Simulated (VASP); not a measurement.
BaSrCaMgSi2O8: electric field gradients with r2SCAN

The system is BaSrCaMgSi2O8.

```xyz
14
Lattice="5.5317 0.0000 0.0000 -2.7658 4.7906 0.0000 0.0000 0.0000 6.9909" Properties=species:S:1:pos:R:3 pbc="T T T"
Ba    0.0000    3.1937    3.4887
Sr    2.7658    1.5969    5.8778
Ca    0.0000    0.0000    1.1708
Mg    0.0000    3.1937    0.0000
Si    2.7658    1.5969    1.9038
Si    0.0000    0.0000    5.0763
O     2.7658    1.5969    3.5138
O     0.0000    0.0000    3.4450
O     1.4490    2.3571    1.2427
O     2.7658    0.0763    1.2427
O     4.0826    2.3571    1.2427
O    -1.4536    4.0329    5.7455
O     0.0000    1.5153    5.7455
O     1.4536    4.0329    5.7455
```

The cell comes from a database or a generator and needn't be the stable form of this composition.

```yaml
Program: VASP 6.6.1
Task: electric field gradients
Functional: r2SCAN
Potentials_or_basis: VASP PAW PBE potentials, release 64 (Ba_sv, Sr_sv, Ca_sv, Mg, Si, O)
Cutoff: 520 eV
k_mesh: 5 × 5 × 4
Occupations: fermi-dirac, width 0.02 eV
Spin: no spin polarisation
Dipole_correction: no
Further_INCAR_settings: ALGO = Normal; EDIFF = 1e-08; NBANDS = 57
```

The pressure is -4.3 GPa. The largest force is 0.411 eV/Å and the band gap on the k mesh is 5.48 eV, indirect (least direct gap 5.49 eV).

Forces on the atoms (eV/Å):
```
Ba   0.000  0.000  0.014
Sr   0.000  0.000  0.083
Ca   0.000  0.000 -0.077
Mg   0.000  0.000 -0.005
Si   0.000  0.000 -0.099
Si   0.000  0.000  0.171
O    0.000  0.000 -0.411
O    0.000  0.000  0.399
O    0.296 -0.171  0.066
O    0.000  0.341  0.066
O   -0.296 -0.171  0.066
O   -0.289  0.167 -0.091
O    0.000 -0.334 -0.091
O    0.289  0.167 -0.091
```

Stress tensor (GPa, compression positive):
```
-4.23  0.00  0.00
 0.00 -4.23  0.00
 0.00  0.00 -4.38
```

Levels at points of the mesh, in eV from the valence-band top:
```
           k point  band 41  band 42  band 43  band 44  band 45  band 46  band 47  band 48
(0.00, 0.00, 0.00)    -0.22    -0.18    -0.18    -0.02     5.48     6.11     6.11     6.55
(0.00, 0.00, 0.50)    -0.34    -0.10    -0.10    -0.02     6.34     6.48     6.48     6.68
```

Electric field gradients, principal values (V/Å²):
| atom | Vxx | Vyy | Vzz |
| --- | --- | --- | --- |
| 1 Ba | 74.775 | 74.776 | -149.551 |
| 2 Sr | 23.769 | 23.772 | -47.541 |
| 3 Ca | 13.335 | 13.337 | -26.672 |
| 4 Mg | 0.279 | 0.279 | -0.559 |
| 5 Si | 14.887 | 14.888 | -29.775 |
| 6 Si | 10.789 | 10.789 | -21.579 |
| 7 O | -18.395 | -18.397 | 36.792 |
| 8 O | -23.781 | -23.783 | 47.565 |
| 9 O | -7.851 | -31.360 | 39.211 |
| 10 O | -7.847 | -31.361 | 39.208 |
| 11 O | -7.847 | -31.361 | 39.208 |
| 12 O | -20.560 | -22.675 | 43.235 |
| 13 O | -20.555 | -22.677 | 43.232 |
| 14 O | -20.555 | -22.677 | 43.232 |

Run time: 12 min on 1 thread of Intel(R) Xeon(R) 6975P-C (Granite Rapids), with other jobs on the host, peak memory 0.46 GiB.

Caveat: the PAW data sets were made with another functional, which shifts forces and pressure a little; spin-orbit coupling is left out, which moves the levels of the heavy elements; an odd mesh through Γ misses points on the zone boundary, where band edges often lie. r2SCAN opens gaps a little over a GGA but as a rule still falls short of measured ones.
